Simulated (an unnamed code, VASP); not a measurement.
# Cross-check of Si between VASP and the unnamed code

Wanted: the spread between two codes on one cell, functional and k mesh. The start cell is built, not measured: Sites of the SiGe structure (space group 216) filled with other elements, volume scaled by an estimate.

Method: plane waves, with VASP 6.6.1 beside it; relaxation of cell and atoms at r2SCAN, in the unnamed code.

### Step 1. The structure

The structure is cubic, space group Fd-3m (No. 227). The conventional cell has a = 5.420 Å, b = 5.420 Å, c = 5.420 Å, α = 90.00°, β = 90.00°, γ = 90.00°. Nearest to Si lie 4 Si at 2.35 Å. Sites of the SiGe structure (space group 216) filled with other elements, volume scaled by an estimate.

### Step 2. The unnamed code: relaxation of cell and atoms, r2SCAN

The unnamed code runs on its default PAW (the set named soft_2) files.

The relaxed volume is the usual yardstick between codes: its relative difference is about their pressure difference at one cell divided by the bulk modulus.

The input, input.yaml:

```yaml
crystal:
  lattice:
    - [0.0, 2.710002, 2.710002]
    - [2.710002, 0.0, 2.710002]
    - [2.710002, 2.710002, 0.0]
  atoms:
    - { symbol: Si, position: [0.5, 0.5, 0.5] }
    - { symbol: Si, position: [0.75, 0.75, 0.75] }
hamiltonian:
  xc: r2scan
  pseudopotentials: { kind: paw }
kpoints:
  mp_grid: { grid: [7, 7, 7] }
scf:
  occupations: { method: fermi_dirac, width: 0.05 }
relax:
  f_tol: 0.01
  max_steps: 60
  cell: { stress_tol: 0.05 }
output:
  forces: true
  stress: true
```

Run with:

```bash
> dft run input.yaml --threads 4 --pin off --max-ram 9216MiB --backend cpu --events-out ev --progress --plain --runs-dir out
```

Numbers of over 12 decimals in the logs are rounded to 6 here.

The log of the run:

```text
Engine: dft, aarch64-unknown-linux-gnu
Pseudopotentials: kind: paw
Pseudopotential: Si, paw, valence charge 4, recommended cutoff 500 eV (meta_gga), Si.paw
Functional definition: r2SCAN
  parameter k0 = 0.174
  parameter k1 = 0.065
  parameter a1 = 4.9479
  exchange = r2scan_x(k0 = k0, k1 = k1, a1 = a1)
  correlation = r2scan_c
Crystal: 2 atoms, lattice volume = 39.805 Å³
Basis set: ecut = 500 eV, 965 PW (Γ), exchange–correlation on 120×120×120 points (64 copies of the dense FFT grid, shifted against one another)
Bands: 8, of which v1, the nominal top of the filled ones, is band 4 counted from 1 (3 counted from 0)
Symmetry: 48 space group operations
Space group: Fd-3m (ITA 227), of the structure as read, at distance tolerance 3.4e-5 Å
k-points: 20 of 343
Non-local potential: Si, projectors of the file, l = 0: 2, l = 1: 2, l = 2: 2
PAW form: soft (Blöchl's): semilocal exchange-correlation on the pseudo side does not see the compensation charge
PAW frozen core: Si, regenerated for the run's functional (the file was generated under x = pbe(κ = 0.804, μ = 0.219515), c = pbe(β = 0.066725))
PAW one-centre angular grid: Si, 302 points (default); XC on 160 Gauss nodes
Initial density: superposition of atomic densities (neutral atoms: chi_scale 0, normalization atom), corrected by the library's trained network
Initial wavefunctions: pseudopotential atomic-orbital guess
Functional: x = r2scan, c = r2scan; τ floored in thin density (d = 2e-4 eV/Å³)
SCF iter   1: F=—  HF=-1278.106620 eV  |F-HF|=—  |Δ(HF+E_count)|=         —  Δρ=3.21e-3  dr2=2.88e-3  dr2_τ=1.28e-2  ethr=1.77e-3  ⟨swp⟩=5.8  Hψ=1462  notcnv=0
preconditioner: auto → none  [insulator: Δε(μ)=0.716 eV  Ē_g=10.119 eV  σ=0.050 eV  W_gap=1.00  n_scr=8 (ndim 8)  ℏωp=16.6 eV  f_vac=0.000  D(μ)=0.00/eV (n_scr^D=0)  ε∞_Penn≈3.7]
SCF iter   2: F=—  HF=-1278.122826 eV  |F-HF|=—  |Δ(HF+E_count)|=   1.62e-2  Δρ=1.92e-3  dr2=9.52e-4  dr2_τ=5.14e-6  ethr=3.60e-5  ⟨swp⟩=2.0  Hψ=480  notcnv=0
SCF iter   3: F=—  HF=-1278.122804 eV  |F-HF|=—  |Δ(HF+E_count)|=   2.23e-5  Δρ=3.11e-4  dr2=2.34e-5  dr2_τ=7.08e-7  ethr=1.19e-5  ⟨swp⟩=1.1  Hψ=168  notcnv=0
SCF iter   4: F=—  HF=-1278.122812 eV  |F-HF|=—  |Δ(HF+E_count)|=   8.61e-6  Δρ=5.90e-5  dr2=5.89e-7  dr2_τ=6.93e-9  ethr=2.92e-7  ⟨swp⟩=2.1  Hψ=236  notcnv=0
iter 5 did not close the SCF: its close was put off for the readings that it lacked (scf_convergence_deferred on its scf_iter line)
SCF iter   5: F=-1278.122813 eV  HF=-1278.122813 eV  |F-HF|=3.10e-8  |Δ(HF+E_count)|=   8.62e-7  Δρ=1.45e-5  dr2=4.33e-8  dr2_τ=4.00e-10  ethr=7.36e-9  ⟨swp⟩=2.4  Hψ=247  notcnv=0
SCF iter   6: F=-1278.122813 eV  HF=-1278.122813 eV  |F-HF|=2.04e-10  |Δ(HF+E_count)|=   3.52e-8  Δρ=1.17e-6  dr2=2.88e-10  dr2_τ=1.19e-12  ethr=5.41e-10  ⟨swp⟩=2.0  Hψ=561  notcnv=0
SCF 1 converged in 6 iterations: F = -1278.122813 eV  dr2 = 2.88e-10
  greatest PAW one-centre occupation: 0.644 electrons in one spin orbital (limit 2), on the Si atom at site 1 (counted from 0), in its partial waves of l = 0
relax step   1: F+E_penalty+E_count = -1278.12281323 eV  Δ(F+E_penalty+E_count) = +0.000e0 eV  max|allowed force component| = 9.252e-18 eV/Å  Δτ_max = 0.0000 Å  P = +1.360 GPa  Ω = 39.805 Å³  (6 SCF iters, dr2 threshold 1.00e-7 eV, accepted)
[...]
relax step   2: F+E_penalty+E_count = -1278.12498319 eV  Δ(F+E_penalty+E_count) = -2.170e-3 eV  max|allowed force component| = 1.203e-16 eV/Å  Δτ_max = 0.0000 Å  P = +0.277 GPa  Ω = 40.237 Å³  energy of the carried Pulay correction = -2.135e-5 eV  (4 SCF iters, dr2 threshold 2.00e-7 eV, accepted)
[...]
relax step   3: F+E_penalty+E_count = -1278.12507630 eV  Δ(F+E_penalty+E_count) = -9.311e-5 eV  max|allowed force component| = 6.014e-17 eV/Å  Δτ_max = 0.0000 Å  P = +0.006 GPa  Ω = 40.348 Å³  energy of the carried Pulay correction = -2.682e-5 eV  (3 SCF iters, dr2 threshold 1.92e-7 eV, accepted)
[...]
relax step   4: F+E_penalty+E_count = -1278.12510213 eV  Δ(F+E_penalty+E_count) = -2.583e-5 eV  max|allowed force component| = 5.667e-17 eV/Å  Δτ_max = 0.0000 Å  P = +0.005 GPa  Ω = 40.348 Å³  stress off target by 5.28e-3 GPa  SCF on the basis re-selected at this cell (its energy is not comparable with the rows above)  (3 SCF iters)
basis re-selected at this cell: Δ(F+E_penalty+E_count) = -2.583e-5 eV, ΔP = -0.001 GPa vs the last step (what re-selecting the basis moved, of the pressure what is left beyond the Pulay correction that the steps carried, after the strain that the cell walked since its last selection, with what the two solves' SCF thresholds leave and, on support functions, any second-order correction that the steps lacked; it is no m [...]
SCF converged after 3 iterations
Free energy (F): -1278.125102 eV
Harris-Foulkes:  -1278.125102 eV  (|F-HF|=2.14e-10)
Internal energy: -1278.125092 eV  (E = F + TS)
E sigma→0 (E₀):  -1278.125097 eV
Entropy (-TS):   -0.000010 eV (-0.005 meV/atom)
Fermi energy:    6.445401 eV
--- Per-component energies (eV) ---
  E_band       = 6.433570
  E_kinetic    = 80.836124
  E_local      = -53.824274  (includes V_loc(G=0)·N_el)
  E_nonlocal   = 49.985609
  E_hartree    = 15.011214
  E_xc         = -103.010296
  E_vxc        = -99.484273  (∫ρ·V_xc dr)
  E_paw        = -1039.020175  (= ΣΔE_a)
  E_vpaw       = -4.993146  (= ΣTr[D̂ρ^β])
  E_aug_tail   = 0.000009  (compensation charges beyond the density's cutoff)
  E_vtau       = 3.891087  (kinetic-family band-sum trace: ∫τ·v_τ [+ j·A + Jᵃ·Aᵃ] dr)
  E_ewald      = -227.950437
  E_core_change = -0.152866  (= ΣΔE_core)
  E_smearing   = -0.000010  (= −TS)
  E_closure    = 0.000000  (closes the sum)
  Σ components = -1278.125102   (vs F -1278.125102, Δ=0.00e0)
--- Forces (eV/Å), atoms counted from 1 ---
  atom   1  Si     0.00000000    -0.00000000    -0.00000000
  atom   2  Si    -0.00000000     0.00000000     0.00000000
  max |Σ_I F_I| component: 4.16e-17 eV/Å
--- Stress (GPa, compression-positive) ---
        0.005281      -0.000000      -0.000000
       -0.000000       0.005281      -0.000000
       -0.000000      -0.000000       0.005281
  P = ⅓ Tr σ = 0.0053 GPa (0.053 kbar)
--- Relaxed structure (3 steps of the walk, 3 accepted, 1 SCFs on fresh bases) ---
  F+E_penalty+E_count = -1278.12510213 eV   max|allowed force component| = 5.667e-17 eV/Å   (the final SCF, on the basis selected at the relaxed cell)
  cell:  # Å, volume = 40.3484 Å³
    - [0, 2.722275, 2.722275]
    - [2.722275, 0, 2.722275]
    - [2.722275, 2.722275, 0]
  atoms:
    - { symbol: Si, position: [0.5, 0.5, 0.5] }
    - { symbol: Si, position: [0.750000, 0.750000, 0.750000] }
```

Elapsed: 1.9 s, on 4 threads of Arm Neoverse V2, shared host; peak memory 0.39 GiB; 5 s of CPU time.

### Step 3. VASP: relaxation of cell and atoms, r2SCAN

The same cell, functional, mesh and smearing now go to VASP, with its own data sets and cutoff.

Lines of VASP's logs that name or quote its potential files are left out.

The input, INCAR:

```
SYSTEM = Si
PREC = Accurate
ENCUT = 400
EDIFF = 1E-06
NELM = 100
ISMEAR = -1
SIGMA = 0.05
LREAL = .FALSE.
ALGO = Normal
METAGGA = R2SCAN
LASPH = .TRUE.
LORBIT = 11
LWAVE = .FALSE.
LCHARG = .FALSE.
IBRION = 2
NSW = 60
ISIF = 3
EDIFFG = -0.01
```

The input, POSCAR:

```
Si
1.0
    0.0000000000      2.7100020000      2.7100020000
    2.7100020000      0.0000000000      2.7100020000
    2.7100020000      2.7100020000      0.0000000000
Si
2
Direct
    0.5000000000      0.5000000000      0.5000000000
    0.7500000000      0.7500000000      0.7500000000
```

The input, KPOINTS:

```
Automatic mesh
0
Gamma
7 7 7
0 0 0
```

PAW data sets: Si (PBE family, release 64).

Run with:

```bash
> mpirun -np 1 vasp_std
```

The log of the run:

```text
[banner, memory and clock lines left out]
running    1 mpi-ranks, on    1 nodes
 distrk:  each k-point on    1 cores,    1 groups
 distr:  one band on    1 cores,    1 groups

 POSCAR found type information on POSCAR Si
 POSCAR found :  1 types and       2 ions
|                                                                             |
|               ----> ADVICE to this user running VASP <----                  |
|                                                                             |
|     You enforced a specific xc type in the INCAR file but a different       |
|     [... a line on the potential file left out ...]
|     I HOPE YOU KNOW WHAT YOU ARE DOING!                                     |
|                                                                             |

 LDA part: xc-table for (None), standard interpolation
 POSCAR, INCAR and KPOINTS ok, starting setup
 FFT: planning ... GRIDC
 FFT: planning ... GRID_SOFT
 FFT: planning ... GRID
 WAVECAR not read
 entering main loop
       N       E                     dE             d eps       ncg     rms          rms(c)
DAV:   1    -0.610635047691E+00   -0.61064E+00   -0.31531E+03   320   0.685E+02
DAV:   2    -0.184963919890E+02   -0.17886E+02   -0.17670E+02   504   0.801E+01
DAV:   3    -0.187069156588E+02   -0.21052E+00   -0.21052E+00   416   0.114E+01
DAV:   4    -0.187080150801E+02   -0.10994E-02   -0.10994E-02   528   0.890E-01
DAV:   5    -0.187080153202E+02   -0.24016E-06   -0.24048E-06   416   0.142E-02    0.607E+00
DAV:   6    -0.175456096278E+02    0.11624E+01   -0.14518E-01   384   0.285E+00    0.420E+00
DAV:   7    -0.175423817865E+02    0.32278E-02   -0.16393E-01   392   0.257E+00    0.326E-01
DAV:   8    -0.175413157809E+02    0.10660E-02   -0.50261E-03   408   0.505E-01    0.385E-01
DAV:   9    -0.175414413935E+02   -0.12561E-03   -0.31385E-04   472   0.185E-01    0.640E-02
DAV:  10    -0.175414576476E+02   -0.16254E-04   -0.50449E-06   464   0.224E-02    0.714E-03
DAV:  11    -0.175414628405E+02   -0.51929E-05   -0.85624E-07   360   0.827E-03    0.172E-03
DAV:  12    -0.175414626542E+02    0.18634E-06   -0.38865E-08   264   0.155E-03
   1 F= -.17541463E+02 E0= -.17541457E+02  d E =-.175415E+02
 curvature:   0.00 expect dE= 0.000E+00 dE for cont linesearch  0.000E+00
 trial: gam= 0.00000 g(F)=  0.353E-45 g(S)=  0.553E-02 ort = 0.000E+00 (trialstep = 0.100E+01)
 search vector abs. value=  0.553E-02
 bond charge predicted
       N       E                     dE             d eps       ncg     rms          rms(c)
DAV:   1    -0.175428731483E+02   -0.14103E-02   -0.81960E-02   360   0.166E+00    0.302E-01
DAV:   2    -0.175424879821E+02    0.38517E-03   -0.20569E-03   408   0.321E-01    0.193E-01
DAV:   3    -0.175420281681E+02    0.45981E-03   -0.10563E-03   400   0.188E-01    0.643E-02
DAV:   4    -0.175420291663E+02   -0.99827E-06   -0.14115E-05   472   0.348E-02    0.548E-02
DAV:   5    -0.175420189257E+02    0.10241E-04   -0.76412E-06   424   0.213E-02    0.113E-02
DAV:   6    -0.175420202764E+02   -0.13506E-05   -0.20679E-07   264   0.407E-03    0.161E-03
DAV:   7    -0.175420203948E+02   -0.11847E-06   -0.12812E-08   264   0.121E-03
   2 F= -.17542020E+02 E0= -.17542017E+02  d E =-.557741E-03
 trial-energy change:   -0.000558  1 .order   -0.000616   -0.005528    0.004296
 step:   0.5539(harm=  0.5627)  dis= 0.00000  next Energy=   -17.542984 (dE=-0.152E-02)
 bond charge predicted
       N       E                     dE             d eps       ncg     rms          rms(c)
DAV:   1    -0.175431412201E+02   -0.11209E-02   -0.16355E-02   360   0.745E-01    0.135E-01
DAV:   2    -0.175430621923E+02    0.79028E-04   -0.38905E-04   400   0.142E-01    0.860E-02
DAV:   3    -0.175429723478E+02    0.89844E-04   -0.21514E-04   384   0.847E-02    0.298E-02
DAV:   4    -0.175429744093E+02   -0.20614E-05   -0.28720E-06   432   0.158E-02    0.251E-02
DAV:   5    -0.175429794139E+02   -0.50047E-05   -0.14438E-06   280   0.950E-03    0.549E-03
DAV:   6    -0.175429788166E+02    0.59736E-06   -0.89457E-08   200   0.268E-03
   3 F= -.17542979E+02 E0= -.17542974E+02  d E =-.151616E-02
 curvature:  -0.28 expect dE=-0.299E-07 dE for cont linesearch -0.299E-07
 trial: gam=-0.00437 g(F)=  0.267E-45 g(S)=  0.106E-06 ort = 0.243E-04 (trialstep = 0.911E+00)
 search vector abs. value=  0.102E-09
 reached required accuracy - stopping structural energy minimisation
```

Hardware: 1 MPI rank of AMD EPYC 7R43 (Zen 3), shared host.

From OUTCAR (step 3):

```text
ion  position               nearest neighbor table
   1  0.500  0.500  0.500-   2 2.35   2 2.35   2 2.35   2 2.35
   2  0.750  0.750  0.750-   1 2.35   1 2.35   1 2.35   1 2.35

  LATTYP: Found a face centered cubic cell.
 ALAT       =     5.4200040000

 Subroutine GETGRP returns: Found 48 space group operations
 (whereof 24 operations were pure point group operations)

The static configuration has the point symmetry T_d .
 The point group associated with its full space group is O_h .

 Found     20 irreducible k-points:

   k-points           NKPTS =     20   k-points in BZ     NKDIM =     20   number of bands    NBANDS=      8

   dimension x,y,z NGX =    28 NGY =   28 NGZ =   28
   dimension x,y,z NGXF=    56 NGYF=   56 NGZF=   56

   ENCUT  =  400.0 eV  29.40 Ry    5.42 a.u.   6.25  6.25  6.25*2*pi/ulx,y,z

   NELECT =       8.0000    total number of electrons

 k-points in reciprocal lattice and weights: Automatic mesh
   0.00000000  0.00000000  0.00000000       0.003
   0.14285714  0.00000000  0.00000000       0.023
   0.28571429  0.00000000  0.00000000       0.023
   0.42857143  0.00000000  0.00000000       0.023
   0.14285714  0.14285714  0.00000000       0.017
   0.28571429  0.14285714  0.00000000       0.070
   0.42857143  0.14285714  0.00000000       0.070
  -0.42857143  0.14285714  0.00000000       0.070
  -0.28571429  0.14285714  0.00000000       0.070
[...]
-0.42857143  0.42857143  0.14285714       0.070
  -0.28571429  0.42857143  0.14285714       0.070

 average (electrostatic) potential at core
       1 -86.2281       2 -86.2281

 E-fermi :   6.0622

 k-point     1 :       0.0000    0.0000    0.0000
  band No.  band energies     occupation
      1      -6.8015      2.00000
      2       5.6884      1.99887
      3       5.6884      1.99887
      4       5.6884      1.99887
      5       8.4440      0.00000
      6       8.4440      0.00000
      7       8.4440      0.00000
      8       9.6144      0.00000

 k-point     2 :       0.1429    0.0000    0.0000
  band No.  band energies     occupation
      1      -6.5226      2.00000
      2       3.7086      2.00000
      3       5.3126      2.00000
      4       5.3126      2.00000
      5       8.4252      0.00000
      6       8.9945      0.00000
      7       8.9945      0.00000
      8      11.2440      0.00000

 k-point     3 :       0.2857    0.0000    0.0000
  band No.  band energies     occupation
      1      -5.7191      2.00000
      2       0.9720      2.00000
      3       4.7663      2.00000
      4       4.7663      2.00000
      5       7.9182      0.00000
      6       9.4767      0.00000
      7       9.4767      0.00000
      8      13.5925      0.00000

  Total        0.0012129      0.0012129      0.0012129      0.0000000      0.0000000     -0.0000000
  in kB        0.0482815      0.0482815      0.0482815      0.0000000      0.0000000     -0.0000000
  external PRESSURE =       0.0482815 kB  Pullay stress =       0.0000000 kB

  energy-cutoff  :      400.00
  volume of cell :       40.25
      direct lattice vectors                 reciprocal lattice vectors
     0.000000000  2.720009995  2.720009995    -0.183822854  0.183822854  0.183822854
     2.720009995  0.000000000  2.720009995     0.183822854 -0.183822854  0.183822854
     2.720009995  2.720009995  0.000000000     0.183822854  0.183822854 -0.183822854

 POSITION                                       TOTAL-FORCE (eV/Angst)
 -----------------------------------------------------------------------------------
      2.72001      2.72001      2.72001         0.000000      0.000000      0.000000
      4.08001      4.08001      4.08001        -0.000000     -0.000000     -0.000000
 -----------------------------------------------------------------------------------
    total drift:                                0.000000      0.000000     -0.000000

  FREE ENERGIE OF THE ION-ELECTRON SYSTEM (eV)
  ---------------------------------------------------
  free  energy   TOTEN  =       -17.5429788166 eV

  energy  without entropy=      -17.5429700250  energy(sigma->0) =      -17.54297442

 reached required accuracy - stopping structural energy minimisation

 total charge
# of ion       s       p       d       tot
------------------------------------------
    1        0.744   0.963   0.000   1.707
    2        0.744   0.963   0.000   1.707
--------------------------------------------------
tot          1.488   1.925   0.000   3.414

[... 3 further parts left out ...]
```

CONTCAR:

```
Si
   1.00000000000000
     0.0000000000000000    2.7200099954794390    2.7200099954794390
     2.7200099954794390    0.0000000000000000    2.7200099954794390
     2.7200099954794390    2.7200099954794390    0.0000000000000000
  Si
     2
Direct
     0.5000000000000000    0.5000000000000000    0.5000000000000000
     0.7500000000000000    0.7500000000000000    0.7500000000000000
```

The run keeps the 48 symmetry operations of its start, so it cannot find a distortion of lower symmetry.

### Step 4. Differences

Known differences besides the PAW data sets themselves: VASP keeps PBE cores, the unnamed code makes them for the functional; both relaxations stop at a tolerance, which leaves soft axes loose, and VASP keeps its plane-wave basis; the cutoff is 500 eV in the unnamed code and 400 eV in VASP; the unnamed code adds a Pulay correction to the stress that steers its cell, VASP none. Total energies have different zeros and are not compared.

The two programs side by side:

| quantity | unnamed code | VASP | difference |
| --- | --- | --- | --- |
| volume (Å³) | 40.35 | 40.25 | +0.25 % |
| edge a after relaxation, in the typed setting (Å) | 3.850 | 3.847 | +0.08 % |

The walks stopped with 0.01 GPa left in the unnamed code and 0.00 GPa in VASP; each walk ends within a tolerance, so the volume difference is uncertain by about these residues over the bulk modulus, most in soft cells.

### Step 5. Summary of results

```yaml
difference_in_volume_relaxation_of_cell_and_atoms_r2scan: 0.25 %
```

What this shows: The difference in volume is 0.25 % (relaxation of cell and atoms, r2SCAN), within the 1.2 % picked in this series as the mark of a large difference, as far as the stopping tolerances let one tell. How closely two codes agree says nothing of how well the functional describes the real material.

[Lines on the potential files, build, host, timing and source positions are cut from VASP's logs without a mark.]

[Logs are printed without paths, hosts, clocks, repeated set-up lines and the standing remarks that a program may print on its own settings, such as how far it seeks lower states.]

[Hosts, paths, dates, database ids (printed as entryN), source tags and the programs' standing remarks are cut or masked in the printed files.]
